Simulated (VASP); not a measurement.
# LaIr2 (Fm-3m) in VASP: further runs

LaIr2 is run at these levels: PBE; tasks: single point, relaxation of cell and atoms.

Program: VASP 6.6.1. These are calculated values, not measurements. Logs are shortened: lines on timing, memory, paths and dates and some standing lists are left out, and cuts for length are marked.

### Step 1. The cell of the first run

Symmetry: Fm-3m, No. 225, cubic system. The conventional cell has a = 6.505 Å, b = 6.505 Å, c = 6.505 Å, α = 90.00°, β = 90.00°, γ = 90.00°. La (site symmetry m-3m) has 8 Ir at 2.82 Å within 3.7 Å. Ir (site symmetry -43m) has 4 La at 2.82 Å and 6 Ir at 3.25 Å within 3.7 Å.

The cell was built from a structure type or drawn by symmetry, and may not be a known phase.

### Step 2. Single point, PBE

Input file INCAR:

```
  PREC = Accurate
  ENCUT = 520
  EDIFF = 1E-6
  ISMEAR = 0
  SIGMA = 0.1
  LREAL = F
  LASPH = T
  NELM = 100
  ALGO = Normal
  ISIF = 2
  LWAVE = F
  LCHARG = F
  GGA = PE
  NBANDS = 22
```

Input file KPOINTS:

```
regular mesh
0
Gamma
  12 12 12
```

Input file POSCAR:

```
LaIr2
1.0
    0.0000000000      3.2524241814      3.2524241814
    3.2524241814      0.0000000000      3.2524241814
    3.2524241814      3.2524241814      0.0000000000
La Ir
1 2
Direct
    0.0000000000      0.0000000000      0.0000000000
    0.2500000000      0.2500000000      0.2500000000
    0.7500000000      0.7500000000      0.7500000000
```

Potentials or basis: VASP PAW PBE potentials, release 64 (La, Ir).

Run with:

```sh
cat potpaw_PBE.64/La/POTCAR potpaw_PBE.64/Ir/POTCAR > POTCAR
mpirun -np 1 vasp_std > vasp.out
```

OUTCAR:

```text
PREC = Accurate
   ENCUT = 520
   EDIFF = 1E-6
   ISMEAR = 0
   LREAL = F
   LASPH = T
   NELM = 100
   ISIF = 2
   GGA = PE

 ion  position               nearest neighbor table
   1  0.000  0.000  0.000-   3 2.82   3 2.82   3 2.82   2 2.82   2 2.82   2 2.82   3 2.82   2 2.82

   2  0.250  0.250  0.250-   1 2.82   1 2.82   1 2.82   1 2.82   3 3.25   3 3.25   3 3.25   3 3.25
                             3 3.25   3 3.25
   3  0.750  0.750  0.750-   1 2.82   1 2.82   1 2.82   1 2.82   2 3.25   2 3.25   2 3.25   2 3.25
                             2 3.25   2 3.25

  LATTYP: Found a face centered cubic cell.
 ALAT       =     6.5048483628

  Lattice vectors:

 A1 = (   0.0000000000,   3.2524241814,   3.2524241814)
 A2 = (   3.2524241814,   0.0000000000,   3.2524241814)
 A3 = (   3.2524241814,   3.2524241814,   0.0000000000)

Analysis of symmetry for initial positions (statically):
=====================================================================
 Subroutine PRICEL returns:
 Original cell was already a primitive cell.

 Routine SETGRP: Setting up the symmetry group for a
 face centered cubic supercell.

 Subroutine GETGRP returns: Found 48 space group operations
 (whereof 48 operations were pure point group operations)
 out of a pool of 48 trial point group operations.

The static configuration has the point symmetry O_h .

Analysis of symmetry for dynamics (positions and initial velocities):
=====================================================================
 Subroutine PRICEL returns:
 Original cell was already a primitive cell.

 Routine SETGRP: Setting up the symmetry group for a
 face centered cubic supercell.

 Subroutine GETGRP returns: Found 48 space group operations
 (whereof 48 operations were pure point group operations)
 out of a pool of 48 trial point group operations.

The dynamic configuration has the point symmetry O_h .

 Subroutine INISYM returns: Found 48 space group operations
 (whereof 48 operations are pure point group operations),
 and found     1 'primitive' translations

----------------------------------------------------------------------------------------

                                     Primitive cell

  volume of cell :      68.8100

  direct lattice vectors                    reciprocal lattice vectors
     0.000000000  3.252424181  3.252424181    -0.153731485  0.153731485  0.153731485
     3.252424181  0.000000000  3.252424181     0.153731485 -0.153731485  0.153731485
     3.252424181  3.252424181  0.000000000     0.153731485  0.153731485 -0.153731485

  length of vectors
     4.599622388  4.599622388  4.599622388     0.266270743  0.266270743  0.266270743

  position of ions in fractional coordinates (direct lattice)
     0.000000000  0.000000000  0.000000000
     0.250000000  0.250000000  0.250000000
     0.750000000  0.750000000  0.750000000

  ion indices of the primitive-cell ions
   primitive index   ion index
                 1           1
                 2           2
                 3           3

----------------------------------------------------------------------------------------

 KPOINTS: regular mesh

Automatic generation of k-mesh.
 Grid dimensions read from file:
 generate k-points for:   12   12   12

 Generating k-lattice:

  Cartesian coordinates                     Fractional coordinates (reciprocal lattice)
    -0.012810957  0.012810957  0.012810957     0.083333333  0.000000000  0.000000000
     0.012810957 -0.012810957  0.012810957     0.000000000  0.083333333  0.000000000
     0.012810957  0.012810957 -0.012810957     0.000000000  0.000000000  0.083333333

  Length of vectors
     0.022189229  0.022189229  0.022189229

  Shift w.r.t. Gamma in fractional coordinates (k-lattice)
     0.000000000  0.000000000  0.000000000

 Subroutine IBZKPT returns following result:
 ===========================================

 Found     72 irreducible k-points:

 Following reciprocal coordinates:
            Coordinates               Weight
  0.000000  0.000000  0.000000      1.000000
  0.083333  0.000000  0.000000      8.000000
  0.166667  0.000000  0.000000      8.000000
  0.250000  0.000000  0.000000      8.000000
  0.333333  0.000000  0.000000      8.000000
  0.416667  0.000000  0.000000      8.000000
[... 16 lines left out ...]
  0.500000  0.166667  0.000000     24.000000
 -0.416667  0.166667  0.000000     24.000000
 [... further k-points ...]
   k-points           NKPTS =     72   k-points in BZ     NKDIM =     72   number of bands    NBANDS=     22
   number of dos      NEDOS =    301   number of ions     NIONS =      3
   total plane-waves  NPLWV =  46656
   dimension x,y,z NGX =    36 NGY =   36 NGZ =   36
   dimension x,y,z NGXF=    72 NGYF=   72 NGZF=   72
   ions per type =               1   2
   NGX,Y,Z   is equivalent  to a cutoff of  13.01, 13.01, 13.01 a.u.
   NGXF,Y,Z  is equivalent  to a cutoff of  26.02, 26.02, 26.02 a.u.
 SYSTEM =  unknown system
   PREC   = accura    normal or accurate (medium, high low for compatibility)
   ISTART =      0    job   : 0-new  1-cont  2-samecut
   ICHARG =      2    charge: 1-file 2-atom 10-const
   ISPIN  =      1    spin polarized calculation?
   LNONCOLLINEAR =      F non collinear calculations
   LSORBIT =      F    spin-orbit coupling
   LASPH  =      T    aspherical Exc in radial PAW
   ENCUT  =  520.0 eV  38.22 Ry    6.18 a.u.   8.55  8.55  8.55*2*pi/ulx,y,z
   NELM   =    100;   NELMIN=  2; NELMDL= -5     # of ELM steps
   EDIFF  = 0.1E-05   stopping-criterion for ELM
   LREAL  =      F    real-space projection
   EDIFFG = 0.1E-04   stopping-criterion for IOM
   NSW    =      0    number of steps for IOM
   IBRION =     -1    ionic relax: 0-MD 1-quasi-New 2-CG
   NFREE  =      0    steps in history (QN), initial steepest desc. (CG)
   ISIF   =      2    stress and relaxation
   ISYM   =      2    0-nonsym 1-usesym 2-fastsym
   POTIM  = 0.5000    time-step for ionic-motion
   TEBEG  =    0.0;   TEEND  =   0.0 temperature during run
   PSTRESS=    0.0 pullay stress
   NELECT =      29.0000    total number of electrons
   NUPDOWN=      -1.0000    fix difference up-down
   EMIN   =  10.00;   EMAX   =-10.00  energy-range for DOS
   EFERMI =   0.00;   METHOD = LEGACY
   ISMEAR =     0;   SIGMA  =   0.10  broadening in eV -4-tet -1-fermi 0-gaus
   EFERMI_NEDOS =   21; number of points for ismear=-14 and -15
   IALGO  =     38    algorithm
   IMIX   =      4    mixing-type and parameters
     AMIX     =   0.40;   BMIX     =  1.00
     AMIX_MAG =   1.60;   BMIX_MAG =  1.00
  volume/ion in A,a.u.               =      22.94       154.78
  Fermi-wavevector in a.u.,A,eV,Ry     =   1.227412  2.319472 20.497720  1.506540
  Thomas-Fermi vector in A             =   2.362376
   LORBIT       =      0    0 simple, 1 ext, 2 COOP (PROOUT), +10 PAW based schemes
   GGA     = PE    functional components
   LHFCALC =     F    Hartree Fock is set to
   AEXX    =    0.0000 exact exchange contribution
   IVDW    =     0    specifies the selected vdW correction
   LEPSILON=     F    determine dielectric tensor
   LRPA    =     F    only Hartree local field effects (RPA)
 non-spin polarized calculation
 Gauss-broadening in eV      SIGMA  =   0.10
  energy-cutoff  :      520.00
  volume of cell :       68.81
 maximum number of plane-waves:      1880
 NGX is ok and might be reduce to    36
   NGX = 17   NGY = 17   NGZ = 17

 number of electron      29.0000000 magnetization

 Free energy of the ion-electron system (eV)
  ---------------------------------------------------
  ext. energy  EPLUGINS =         0.00000000
  ---------------------------------------------------
  free energy    TOTEN  =       -20.78916169 eV

  energy without entropy =      -20.77856104  energy(sigma->0) =      -20.78386136

 E-fermi :   6.5835     XC(G=0): -11.1086

 val. band max:        6.5757473911   @ k =   0.2500   0.0833   0.0000
 cond. band min:       6.6330662152   @ k =   0.5000   0.0000   0.0000
 fundamental gap:      0.0573188241
 Fermi energy:         6.5834875527

 k-point     1 :       0.0000    0.0000    0.0000
  band No.  band energies     occupation
      1     -24.0562      2.00000
      2      -8.2399      2.00000
      3      -8.2399      2.00000
      4      -8.2399      2.00000
      5       1.6133      2.00000
      6       3.1033      2.00000
[... 14 lines left out ...]
     21      10.7661      0.00000
     22      10.7661      0.00000

 k-point     2 :       0.0833    0.0000    0.0000
  band No.  band energies     occupation
      1     -24.0540      2.00000
      2      -8.2565      2.00000
      3      -8.2383      2.00000
      4      -8.2383      2.00000
      5       1.7409      2.00000
      6       3.1444      2.00000
[... 14 lines left out ...]
     21      10.7835      0.00000
     22      10.8219      0.00000

 k-point     3 :       0.1667    0.0000    0.0000
  band No.  band energies     occupation
      1     -24.0480      2.00000
      2      -8.3004      2.00000
      3      -8.2338      2.00000
      4      -8.2338      2.00000
      5       2.0989      2.00000
      6       3.2674      2.00000
[... 14 lines left out ...]
     21      10.8249      0.00000
     22      11.0770      0.00000

 k-point     4 :       0.2500    0.0000    0.0000
  band No.  band energies     occupation
      1     -24.0397      2.00000
      2      -8.3572      2.00000
      3      -8.2277      2.00000
      4      -8.2277      2.00000
      5       2.6055      2.00000
      6       3.4706      2.00000
[... 14 lines left out ...]
     21      10.8679      0.00000
     22      11.0866      0.00000

 k-point     5 :       0.3333    0.0000    0.0000
  band No.  band energies     occupation
      1     -24.0315      2.00000
      2      -8.4105      2.00000
      3      -8.2215      2.00000
      4      -8.2215      2.00000
      5       3.1006      2.00000
      6       3.7458      2.00000
[... 417 lines left out ...]
 k-point    22 :       0.4167    0.1667    0.0000
  band No.  band energies     occupation
      1     -24.0248      2.00000
      2      -8.4278      2.00000
      3      -8.2471      2.00000
      4      -8.2141      2.00000
      5       3.4285      2.00000
      6       3.7410      2.00000
[... 14 lines left out ...]
     21      10.9764      0.00000
     22      11.0832      0.00000

 k-point    23 :       0.5000    0.1667    0.0000
  band No.  band energies     occupation
      1     -24.0206      2.00000
      2      -8.4363      2.00000
      3      -8.2605      2.00000
      4      -8.2117      2.00000
      5       3.4740      2.00000
      6       3.7785      2.00000
[... 14 lines left out ...]
     21      11.0196      0.00000
     22      11.1141      0.00000

 k-point    24 :      -0.4167    0.1667    0.0000
  band No.  band energies     occupation
      1     -24.0200      2.00000
      2      -8.4298      2.00000
      3      -8.2689      2.00000
      4      -8.2124      2.00000
      5       3.3721      2.00000
      6       3.9031      2.00000
[... 14 lines left out ...]
     21      11.0472      0.00000
     22      11.1525      0.00000

 [... further k-points ...]

------------------------ aborting loop because EDIFF is reached ----------------------------------------

  FORCE on cell =-STRESS in cart. coord.  units (eV):
  Direction    XX          YY          ZZ          XY          YZ          ZX
  --------------------------------------------------------------------------------------
  -------------------------------------------------------------------------------------
  Total        0.0778300      0.0778300      0.0778300     -0.0000000     -0.0000000      0.0000000
  in kB        1.8121994      1.8121994      1.8121994     -0.0000000     -0.0000000      0.0000000
  external PRESSURE =       1.8121994 kB  Pullay stress =       0.0000000 kB

 VOLUME and BASIS-vectors are now :
 -----------------------------------------------------------------------------
  energy-cutoff  :      520.00
  volume of cell :       68.81
      direct lattice vectors                 reciprocal lattice vectors
     0.000000000  3.252424181  3.252424181    -0.153731485  0.153731485  0.153731485
     3.252424181  0.000000000  3.252424181     0.153731485 -0.153731485  0.153731485
     3.252424181  3.252424181  0.000000000     0.153731485  0.153731485 -0.153731485

 POSITION                                       TOTAL-FORCE (eV/Angst)
 -----------------------------------------------------------------------------------
      0.00000      0.00000      0.00000        -0.000000      0.000000      0.000000
      1.62621      1.62621      1.62621         0.000000     -0.000000      0.000000
      4.87864      4.87864      4.87864        -0.000000     -0.000000     -0.000000
 -----------------------------------------------------------------------------------
    total drift:                                0.000000      0.000000      0.000000

  FREE ENERGIE OF THE ION-ELECTRON SYSTEM (eV)
  ---------------------------------------------------
  free  energy   TOTEN  =       -20.7891616875 eV

  energy  without entropy=      -20.7785610364  energy(sigma->0) =      -20.78386136
```

It took 1.9 min on 1 thread of AMD EPYC 9R14 (Zen 4), shared host; peak memory 0.26 GiB.

Results:

* Free energy: -20.7892 eV
* Pressure: 0.2 GPa
* Band gap on the k mesh: zero (an odd number of electrons rules out a gap without spin polarisation)

Caveat: spin-orbit coupling is left out, which moves the levels of the heavy elements.

### Step 3. Relaxation of cell and atoms, PBE

This run uses another cell than the first one, of 23.00 Å³/atom.

Input file INCAR:

```
SYSTEM = LaIr2
PREC     = Accurate       ! precision mode
ENCUT    = 600            ! plane-wave cutoff, eV
EDIFF    = 1E-6           ! SCF threshold, eV
ISMEAR   = 0              ! smearing method
SIGMA    = 0.1            ! smearing width, eV
LREAL    = .FALSE.        ! projectors in reciprocal space
LASPH    = .TRUE.         ! aspherical terms in the spheres
NELM     = 100            ! most SCF steps
ALGO     = Normal         ! electronic algorithm
ISIF     = 3              ! what is computed and relaxed
LWAVE    = .FALSE.        ! write WAVECAR
LCHARG   = .FALSE.        ! write CHGCAR
GGA      = PE             ! functional
IBRION   = 2              ! ionic algorithm
NSW      = 100            ! ionic steps
EDIFFG   = -0.01          ! ionic threshold
```

Input file KPOINTS:

```
regular mesh
0
G
  12 12 12
  0 0 0
```

Input file POSCAR:

```
LaIr2
1.0
    0.0000000000      3.2553886969      3.2553886969
    3.2553886969      0.0000000000      3.2553886969
    3.2553886969      3.2553886969      0.0000000000
La Ir
1 2
Direct
    0.0000000000      0.0000000000      0.0000000000
    0.2500000000      0.2500000000      0.2500000000
    0.7500000000      0.7500000000      0.7500000000
```

Potentials or basis: VASP PAW PBE potentials, release 64 (La, Ir).

Run with:

```sh
cat potpaw_PBE.64/La/POTCAR potpaw_PBE.64/Ir/POTCAR > POTCAR
mpirun -np 1 vasp_std > vasp.out
```

Run time: 2.1 min. Hardware: 1 thread of AMD EPYC 9R14 (Zen 4), shared host; peak memory 0.31 GiB.

It converged, with:

- Free energy: -20.7901 eV
- Pressure after relaxing: 0.0 GPa
- Band gap on the k mesh: zero (an odd number of electrons rules out a gap without spin polarisation)

Final structure:
```yaml
crystal:
  lattice:
    - [0.00000, 3.25539, 3.25539]
    - [3.25539, 0.00000, 3.25539]
    - [3.25539, 3.25539, 0.00000]
  atoms:
    - { symbol: La, position: [0.00000, 0.00000, 0.00000] }
    - { symbol: Ir, position: [0.25000, 0.25000, 0.25000] }
    - { symbol: Ir, position: [0.75000, 0.75000, 0.75000] }
```

Levels at points of the mesh, in eV from the Fermi level:
```
           k point  band 11  band 12  band 13  band 14  band 15  band 16  band 17  band 18
(0.00, 0.00, 0.00)    -0.96    -0.96    -0.96     0.71     0.71     1.90     1.90     1.90
(0.50, 0.00, 0.00)    -1.62    -1.62    -1.46    -0.36    -0.36     0.04     3.73     3.75
(0.50, 0.50, 0.00)    -1.07    -1.07    -0.50     0.35     0.64     1.62     1.65     3.72
```

Caveat: the relaxation stopped at its first step, so nothing moved; spin-orbit coupling is left out, which moves the levels of the heavy elements.
